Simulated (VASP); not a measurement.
# LiGa (Fd-3m) in VASP: a series of runs

The runs below take LiGa through single point, with r2SCAN.

Everything below comes from runs of VASP 6.6.1. Logs are shortened: lines on timing, memory, paths and dates and some standing lists are left out, and cuts for length are marked.

**1. Starting point**

The structure is cubic, space group Fd-3m (No. 227). The conventional cell has a = 6.172 Å, b = 6.172 Å, c = 6.172 Å, α = 90.00°, β = 90.00°, γ = 90.00°. Li (site symmetry -43m) is surrounded by 4 Li at 2.67 Å and 4 Ga at 2.67 Å. Around Ga (site symmetry -43m) lie 4 Li at 2.67 Å and 4 Ga at 2.67 Å.

**2. Single point, r2SCAN**

Contents of POSCAR:

```
LiGa
1.0
    0.0000000000      3.0858036243      3.0858036243
    3.0858036243      0.0000000000      3.0858036243
    3.0858036243      3.0858036243      0.0000000000
Li Ga
2 2
Direct
    0.5000000000      0.5000000000      0.5000000000
    0.7500000000      0.7500000000      0.7500000000
    0.0000000000      0.0000000000      0.0000000000
    0.2500000000      0.2500000000      0.2500000000
```

Contents of INCAR.step1:

```
ALGO = Normal ; EDIFF = 1E-4
ENCUT = 520 ; GGA = PE
ISMEAR = -1 ; LASPH = True
LCHARG = False ; LREAL = False
LWAVE = True ; NBANDS = 24
NELM = 60 ; PREC = Accurate
SIGMA = 0.1
```

Contents of INCAR.step2:

```
ALGO = Normal ; EDIFF = 1E-7
ENCUT = 520 ; ISIF = 2
ISMEAR = -1 ; ISTART = 1
LASPH = True ; LCHARG = True
LELF = True ; LMIXTAU = True
LREAL = False ; LVHAR = True
LWAVE = False ; METAGGA = R2SCAN
NBANDS = 24 ; NELM = 60
PREC = Accurate ; SIGMA = 0.1
```

Contents of KPOINTS:

```
k-points
0
Gamma
  9 9 9
```

Potentials or basis: VASP PAW PBE potentials, release 64 (Li_sv, Ga_d).

The run is started by

```console
> cat potpaw_PBE.64/Li_sv/POTCAR potpaw_PBE.64/Ga_d/POTCAR > POTCAR
> cp INCAR.step1 INCAR
> mpirun -np 1 vasp_std > vasp.out
> cp INCAR.step2 INCAR
> mpirun -np 1 vasp_std > vasp.out
```

OUTCAR:

```text
EDIFF = 1E-7
   ENCUT = 520
   ISIF = 2
   ISMEAR = -1
   ISTART = 1
   LASPH = True
   LREAL = False
   METAGGA = R2SCAN
   NELM = 60
   PREC = Accurate

 ion  position               nearest neighbor table
   1  0.500  0.500  0.500-   4 2.67   4 2.67   4 2.67   4 2.67
   2  0.750  0.750  0.750-   3 2.67   3 2.67   3 2.67   3 2.67
   3  0.000  0.000  0.000-   2 2.67   2 2.67   2 2.67   4 2.67   4 2.67   4 2.67   4 2.67   2 2.67

   4  0.250  0.250  0.250-   3 2.67   3 2.67   3 2.67   1 2.67   1 2.67   1 2.67   3 2.67   1 2.67

  LATTYP: Found a face centered cubic cell.
 ALAT       =     6.1716072486

  Lattice vectors:

 A1 = (   0.0000000000,   3.0858036243,   3.0858036243)
 A2 = (   3.0858036243,   0.0000000000,   3.0858036243)
 A3 = (   3.0858036243,   3.0858036243,   0.0000000000)

Analysis of symmetry for initial positions (statically):
=====================================================================
 Subroutine PRICEL returns:
 Original cell was already a primitive cell.

 Routine SETGRP: Setting up the symmetry group for a
 face centered cubic supercell.

 Subroutine GETGRP returns: Found 48 space group operations
 (whereof 24 operations were pure point group operations)
 out of a pool of 48 trial point group operations.

The static configuration has the point symmetry T_d .
 The point group associated with its full space group is O_h .

Analysis of symmetry for dynamics (positions and initial velocities):
=====================================================================
 Subroutine PRICEL returns:
 Original cell was already a primitive cell.

 Routine SETGRP: Setting up the symmetry group for a
 face centered cubic supercell.

 Subroutine GETGRP returns: Found 48 space group operations
 (whereof 24 operations were pure point group operations)
 out of a pool of 48 trial point group operations.

The dynamic configuration has the point symmetry T_d .
 The point group associated with its full space group is O_h .

 Subroutine INISYM returns: Found 48 space group operations
 (whereof 24 operations are pure point group operations),
 and found     1 'primitive' translations

----------------------------------------------------------------------------------------

                                     Primitive cell

  volume of cell :      58.7672

  direct lattice vectors                    reciprocal lattice vectors
     0.000000000  3.085803624  3.085803624    -0.162032346  0.162032346  0.162032346
     3.085803624  0.000000000  3.085803624     0.162032346 -0.162032346  0.162032346
     3.085803624  3.085803624  0.000000000     0.162032346  0.162032346 -0.162032346

  length of vectors
     4.363985336  4.363985336  4.363985336     0.280648255  0.280648255  0.280648255

  position of ions in fractional coordinates (direct lattice)
     0.500000000  0.500000000  0.500000000
     0.750000000  0.750000000  0.750000000
     0.000000000  0.000000000  0.000000000
     0.250000000  0.250000000  0.250000000

  ion indices of the primitive-cell ions
   primitive index   ion index
                 1           1
                 2           2
                 3           3
                 4           4

----------------------------------------------------------------------------------------

 KPOINTS: k-points

Automatic generation of k-mesh.
 Grid dimensions read from file:
 generate k-points for:    9    9    9

 Generating k-lattice:

  Cartesian coordinates                     Fractional coordinates (reciprocal lattice)
    -0.018003594  0.018003594  0.018003594     0.111111111  0.000000000  0.000000000
     0.018003594 -0.018003594  0.018003594     0.000000000  0.111111111  0.000000000
     0.018003594  0.018003594 -0.018003594     0.000000000  0.000000000  0.111111111

  Length of vectors
     0.031183139  0.031183139  0.031183139

  Shift w.r.t. Gamma in fractional coordinates (k-lattice)
     0.000000000  0.000000000  0.000000000

 Subroutine IBZKPT returns following result:
 ===========================================

 Found     35 irreducible k-points:

 Following reciprocal coordinates:
            Coordinates               Weight
  0.000000  0.000000  0.000000      1.000000
  0.111111  0.000000  0.000000      8.000000
  0.222222  0.000000  0.000000      8.000000
  0.333333  0.000000  0.000000      8.000000
  0.444444  0.000000  0.000000      8.000000
  0.111111  0.111111  0.000000      6.000000
[... 16 lines left out ...]
 -0.333333  0.333333  0.000000     12.000000
  0.444444  0.444444  0.000000      6.000000
 [... further k-points ...]
   k-points           NKPTS =     35   k-points in BZ     NKDIM =     35   number of bands    NBANDS=     24
   number of dos      NEDOS =    301   number of ions     NIONS =      4
   total plane-waves  NPLWV =  32768
   dimension x,y,z NGX =    32 NGY =   32 NGZ =   32
   dimension x,y,z NGXF=    64 NGYF=   64 NGZF=   64
   ions per type =               2   2
   NGX,Y,Z   is equivalent  to a cutoff of  12.19, 12.19, 12.19 a.u.
   NGXF,Y,Z  is equivalent  to a cutoff of  24.38, 24.38, 24.38 a.u.
 SYSTEM =  unknown system
   PREC   = accura    normal or accurate (medium, high low for compatibility)
   ISTART =      1    job   : 0-new  1-cont  2-samecut
   ICHARG =      0    charge: 1-file 2-atom 10-const
   ISPIN  =      1    spin polarized calculation?
   LNONCOLLINEAR =      F non collinear calculations
   LSORBIT =      F    spin-orbit coupling
   LASPH  =      T    aspherical Exc in radial PAW
   ENCUT  =  520.0 eV  38.22 Ry    6.18 a.u.   8.11  8.11  8.11*2*pi/ulx,y,z
   NELM   =     60;   NELMIN=  2; NELMDL=  0     # of ELM steps
   EDIFF  = 0.1E-06   stopping-criterion for ELM
   LREAL  =      F    real-space projection
   EDIFFG = 0.1E-05   stopping-criterion for IOM
   NSW    =      0    number of steps for IOM
   IBRION =     -1    ionic relax: 0-MD 1-quasi-New 2-CG
   NFREE  =      0    steps in history (QN), initial steepest desc. (CG)
   ISIF   =      2    stress and relaxation
   ISYM   =      2    0-nonsym 1-usesym 2-fastsym
   POTIM  = 0.5000    time-step for ionic-motion
   TEBEG  =    0.0;   TEEND  =   0.0 temperature during run
   PSTRESS=    0.0 pullay stress
   NELECT =      32.0000    total number of electrons
   NUPDOWN=      -1.0000    fix difference up-down
   EMIN   =  10.00;   EMAX   =-10.00  energy-range for DOS
   EFERMI =   0.00;   METHOD = LEGACY
   ISMEAR =    -1;   SIGMA  =   0.10  broadening in eV -4-tet -1-fermi 0-gaus
   EFERMI_NEDOS =   21; number of points for ismear=-14 and -15
   IALGO  =     38    algorithm
   IMIX   =      4    mixing-type and parameters
     AMIX     =   0.40;   BMIX     =  1.00
     AMIX_MAG =   1.60;   BMIX_MAG =  1.00
  volume/ion in A,a.u.               =      14.69        99.15
  Fermi-wavevector in a.u.,A,eV,Ry     =   1.336841  2.526264 24.315581  1.787145
  Thomas-Fermi vector in A             =   2.465437
   LORBIT       =      0    0 simple, 1 ext, 2 COOP (PROOUT), +10 PAW based schemes
   METAGGA = R2SCAN    functional components
   LHFCALC =     F    Hartree Fock is set to
   AEXX    =    0.0000 exact exchange contribution
   IVDW    =     0    specifies the selected vdW correction
   LEPSILON=     F    determine dielectric tensor
   LRPA    =     F    only Hartree local field effects (RPA)
 non-spin polarized calculation
  energy-cutoff  :      520.00
  volume of cell :       58.77
 maximum number of plane-waves:      1596
   NGX = 17   NGY = 17   NGZ = 17

 number of electron      31.9999982 magnetization

 Free energy of the ion-electron system (eV)
  ---------------------------------------------------
  ext. energy  EPLUGINS =         0.00000000
  ---------------------------------------------------
  free energy    TOTEN  =       -29.18070852 eV

  energy without entropy =      -29.16520779  energy(sigma->0) =      -29.17295815

 E-fermi :   5.6446     XC(G=0): -11.0123

 val. band max:        5.4173325766   @ k =   0.1111   0.0000   0.0000
 cond. band min:       5.7428270751   @ k =   0.4444   0.4444   0.0000
 fundamental gap:      0.3254944985
 Fermi energy:         5.6446130061

 k-point     1 :       0.0000    0.0000    0.0000
  band No.  band energies     occupation
      1     -43.7227      2.00000
      2     -43.6732      2.00000
      3     -10.5795      2.00000
      4     -10.5795      2.00000
      5     -10.5794      2.00000
      6     -10.5585      2.00000
[... 16 lines left out ...]
     23      10.4017      0.00000
     24      11.9120      0.00000

 k-point     2 :       0.1111    0.0000    0.0000
  band No.  band energies     occupation
      1     -43.7214      2.00000
      2     -43.6742      2.00000
      3     -10.5915      2.00000
      4     -10.5915      2.00000
      5     -10.5775      2.00000
      6     -10.5426      2.00000
[... 16 lines left out ...]
     23      10.6206      0.00000
     24      12.2850      0.00000

 k-point     3 :       0.2222    0.0000    0.0000
  band No.  band energies     occupation
      1     -43.7183      2.00000
      2     -43.6772      2.00000
      3     -10.6023      2.00000
      4     -10.6023      2.00000
      5     -10.5730      2.00000
      6     -10.5237      2.00000
[... 16 lines left out ...]
     23      10.9886      0.00000
     24      13.7295      0.00000

 k-point     4 :       0.3333    0.0000    0.0000
  band No.  band energies     occupation
      1     -43.7140      2.00000
      2     -43.6814      2.00000
      3     -10.6052      2.00000
      4     -10.6051      2.00000
      5     -10.5689      2.00000
      6     -10.5154      2.00000
[... 16 lines left out ...]
     23      12.5582      0.00000
     24      16.2566      0.00000

 k-point     5 :       0.4444    0.0000    0.0000
  band No.  band energies     occupation
      1     -43.7105      2.00000
      2     -43.6848      2.00000
      3     -10.6037      2.00000
      4     -10.6037      2.00000
      5     -10.5668      2.00000
      6     -10.5156      2.00000
[... 16 lines left out ...]
     23      14.0117      0.00000
     24      15.3772      0.00000

 k-point     6 :       0.1111    0.1111    0.0000
  band No.  band energies     occupation
      1     -43.7211      2.00000
      2     -43.6746      2.00000
      3     -10.5985      2.00000
      4     -10.5833      2.00000
      5     -10.5833      2.00000
      6     -10.5491      2.00000
[... 16 lines left out ...]
     23      10.7860      0.00000
     24      12.3392      0.00000
[... 379 lines left out ...]
 k-point    21 :       0.4444    0.3333    0.0000
  band No.  band energies     occupation
      1     -43.7058      2.00000
      2     -43.6894      2.00000
      3     -10.6203      2.00000
      4     -10.6070      2.00000
      5     -10.5729      2.00000
      6     -10.4895      2.00000
[... 16 lines left out ...]
     23      15.0732      0.00000
     24      15.8418      0.00000

 k-point    22 :      -0.4444    0.3333    0.0000
  band No.  band energies     occupation
      1     -43.7023      2.00000
      2     -43.6929      2.00000
      3     -10.6341      2.00000
      4     -10.6125      2.00000
      5     -10.5497      2.00000
      6     -10.4761      2.00000
[... 16 lines left out ...]
     23      14.5136      0.00000
     24      16.6253      0.00000

 k-point    23 :      -0.3333    0.3333    0.0000
  band No.  band energies     occupation
      1     -43.7037      2.00000
      2     -43.6914      2.00000
      3     -10.6375      2.00000
      4     -10.6177      2.00000
      5     -10.5407      2.00000
      6     -10.4491      2.00000
[... 16 lines left out ...]
     23      13.8423      0.00000
     24      17.6198      0.00000

 k-point    24 :       0.4444    0.4444    0.0000
  band No.  band energies     occupation
      1     -43.7019      2.00000
      2     -43.6933      2.00000
      3     -10.6085      2.00000
      4     -10.6085      2.00000
      5     -10.5720      2.00000
      6     -10.5271      2.00000
[... 16 lines left out ...]
     23      15.1940      0.00000
     24      15.8031      0.00000

 [... further k-points ...]
[... 5 lines left out ...]
  --------------------------------------------------------------------------------------
  -------------------------------------------------------------------------------------
  Total       -0.0851788     -0.0851788     -0.0851788     -0.0000000      0.0000000     -0.0000000
  in kB       -2.3222421     -2.3222421     -2.3222421     -0.0000000      0.0000000     -0.0000000
  external PRESSURE =      -2.3222421 kB  Pullay stress =       0.0000000 kB

 VOLUME and BASIS-vectors are now :
 -----------------------------------------------------------------------------
  energy-cutoff  :      520.00
  volume of cell :       58.77
      direct lattice vectors                 reciprocal lattice vectors
     0.000000000  3.085803624  3.085803624    -0.162032346  0.162032346  0.162032346
     3.085803624  0.000000000  3.085803624     0.162032346 -0.162032346  0.162032346
     3.085803624  3.085803624  0.000000000     0.162032346  0.162032346 -0.162032346

 POSITION                                       TOTAL-FORCE (eV/Angst)
 -----------------------------------------------------------------------------------
      3.08580      3.08580      3.08580        -0.000000      0.000000     -0.000000
      4.62871      4.62871      4.62871        -0.000000      0.000000     -0.000000
      0.00000      0.00000      0.00000         0.000000      0.000000      0.000000
      1.54290      1.54290      1.54290        -0.000000     -0.000000     -0.000000
 -----------------------------------------------------------------------------------
    total drift:                               -0.000000      0.000000      0.000000

  FREE ENERGIE OF THE ION-ELECTRON SYSTEM (eV)
  ---------------------------------------------------
  free  energy   TOTEN  =       -29.1807085189 eV

  energy  without entropy=      -29.1652077850  energy(sigma->0) =      -29.17295815
```

It took 2 min on 1 thread of Intel Xeon Platinum 8488C (Sapphire Rapids), shared host; peak memory 0.2 GiB.

What came out:

* Free energy: -29.1807 eV
* Band gap on the k mesh: none (metal or under the smearing width)

Caveat: the cutoff is under 1.25 times the usual one of these potentials, so pressure, stress and relaxed cells hold a basis-set (Pulay) error; the PAW data sets were made with another functional, which shifts forces and pressure a little.

**3. Single point, r2SCAN**

Contents of POSCAR:

```
LiGa
1.0
    0.0000000000      3.0858036200      3.0858036200
    3.0858036200      0.0000000000      3.0858036200
    3.0858036200      3.0858036200      0.0000000000
Li Ga
2 2
Direct
    0.5000000000      0.5000000000      0.5000000000
    0.7500000000      0.7500000000      0.7500000000
    0.0000000000      0.0000000000      0.0000000000
    0.2500000000      0.2500000000      0.2500000000
```

Contents of INCAR.step1:

```
SYSTEM = LiGa
PREC = Accurate
ENCUT = 520
ISMEAR = -1
SIGMA = 0.1
LREAL = .FALSE.
LASPH = .TRUE.
NELM = 60
NBANDS = 24
GGA = PE
ALGO = Normal
EDIFF = 1E-4
LWAVE = .TRUE.
LCHARG = .FALSE.
```

Contents of INCAR.step2:

```
SYSTEM = LiGa
PREC = Accurate
ENCUT = 520
EDIFF = 1E-6
ISMEAR = -1
SIGMA = 0.1
LREAL = .FALSE.
LASPH = .TRUE.
NELM = 60
ALGO = Normal
ISIF = 2
LWAVE = .FALSE.
LCHARG = .FALSE.
METAGGA = R2SCAN
LMIXTAU = .TRUE.
NBANDS = 24
ISTART = 1
```

Contents of KPOINTS:

```
regular mesh
0
G
  9 9 9
  0 0 0
```

Potentials or basis: VASP PAW PBE potentials, release 64 (Li_sv, Ga_d).

The run is started by

```console
> cat potpaw_PBE.64/Li_sv/POTCAR potpaw_PBE.64/Ga_d/POTCAR > POTCAR
> cp INCAR.step1 INCAR
> mpirun -np 1 vasp_std > vasp.out
> cp INCAR.step2 INCAR
> mpirun -np 1 vasp_std > vasp.out
```

OUTCAR:

```text
SYSTEM = LiGa
   PREC = Accurate
   ENCUT = 520
   EDIFF = 1E-6
   ISMEAR = -1
   LREAL = .FALSE.
   LASPH = .TRUE.
   NELM = 60
   ISIF = 2
   METAGGA = R2SCAN
   ISTART = 1

 ion  position               nearest neighbor table
   1  0.500  0.500  0.500-   4 2.67   4 2.67   4 2.67   4 2.67
   2  0.750  0.750  0.750-   3 2.67   3 2.67   3 2.67   3 2.67
   3  0.000  0.000  0.000-   2 2.67   2 2.67   2 2.67   2 2.67   4 2.67   4 2.67   4 2.67   4 2.67

   4  0.250  0.250  0.250-   3 2.67   3 2.67   3 2.67   1 2.67   3 2.67   1 2.67   1 2.67   1 2.67
[... 843 lines left out ...]
     24      15.8031      0.00000

 [... further k-points ...]
[... 5 lines left out ...]
  --------------------------------------------------------------------------------------
  -------------------------------------------------------------------------------------
  Total       -0.0849478     -0.0849478     -0.0849478      0.0000000      0.0000000     -0.0000000
  in kB       -2.3159421     -2.3159421     -2.3159421      0.0000000      0.0000000     -0.0000000
  external PRESSURE =      -2.3159421 kB  Pullay stress =       0.0000000 kB

 VOLUME and BASIS-vectors are now :
 -----------------------------------------------------------------------------
  energy-cutoff  :      520.00
  volume of cell :       58.77
      direct lattice vectors                 reciprocal lattice vectors
     0.000000000  3.085803620  3.085803620    -0.162032346  0.162032346  0.162032346
     3.085803620  0.000000000  3.085803620     0.162032346 -0.162032346  0.162032346
     3.085803620  3.085803620  0.000000000     0.162032346  0.162032346 -0.162032346

 POSITION                                       TOTAL-FORCE (eV/Angst)
 -----------------------------------------------------------------------------------
      3.08580      3.08580      3.08580         0.000000      0.000000      0.000000
      4.62871      4.62871      4.62871         0.000000      0.000000      0.000000
      0.00000      0.00000      0.00000        -0.000000      0.000000      0.000000
      1.54290      1.54290      1.54290         0.000000     -0.000000     -0.000000
 -----------------------------------------------------------------------------------
    total drift:                               -0.000000      0.000000      0.000000

  FREE ENERGIE OF THE ION-ELECTRON SYSTEM (eV)
  ---------------------------------------------------
  free  energy   TOTEN  =       -29.1807085967 eV

  energy  without entropy=      -29.1652079072  energy(sigma->0) =      -29.17295825
```

OUTCAR.step1:

```text
SYSTEM = LiGa
   PREC = Accurate
   ENCUT = 520
   ISMEAR = -1
   LREAL = .FALSE.
   LASPH = .TRUE.
   NELM = 60
[... 878 lines left out ...]
      4.62871      4.62871      4.62871        -0.000000     -0.000000     -0.000000
      0.00000      0.00000      0.00000        -0.000000     -0.000000     -0.000000
      1.54290      1.54290      1.54290         0.000000      0.000000      0.000000
 -----------------------------------------------------------------------------------
    total drift:                               -0.000000      0.000000      0.000000

  FREE ENERGIE OF THE ION-ELECTRON SYSTEM (eV)
  ---------------------------------------------------
  free  energy   TOTEN  =       -10.9290110388 eV

  energy  without entropy=      -10.9063709470  energy(sigma->0) =      -10.91769099
```

Run time: 2 min. Hardware: 1 thread of Intel Xeon Platinum 8488C (Sapphire Rapids), shared host; peak memory 0.2 GiB.

Results:

* Free energy: -29.1807 eV
* Band gap on the k mesh: none (metal or under the smearing width)

Levels at points of the mesh, in eV from the Fermi level:
```
           k point  band 14  band 15  band 16  band 17  band 18  band 19
(0.00, 0.00, 0.00)     0.34     0.34     0.34     0.87     0.92     0.92
```

Caveat: the cutoff is under 1.25 times the usual one of these potentials, so pressure, stress and relaxed cells hold a basis-set (Pulay) error; the PAW data sets were made with another functional, which shifts forces and pressure a little.
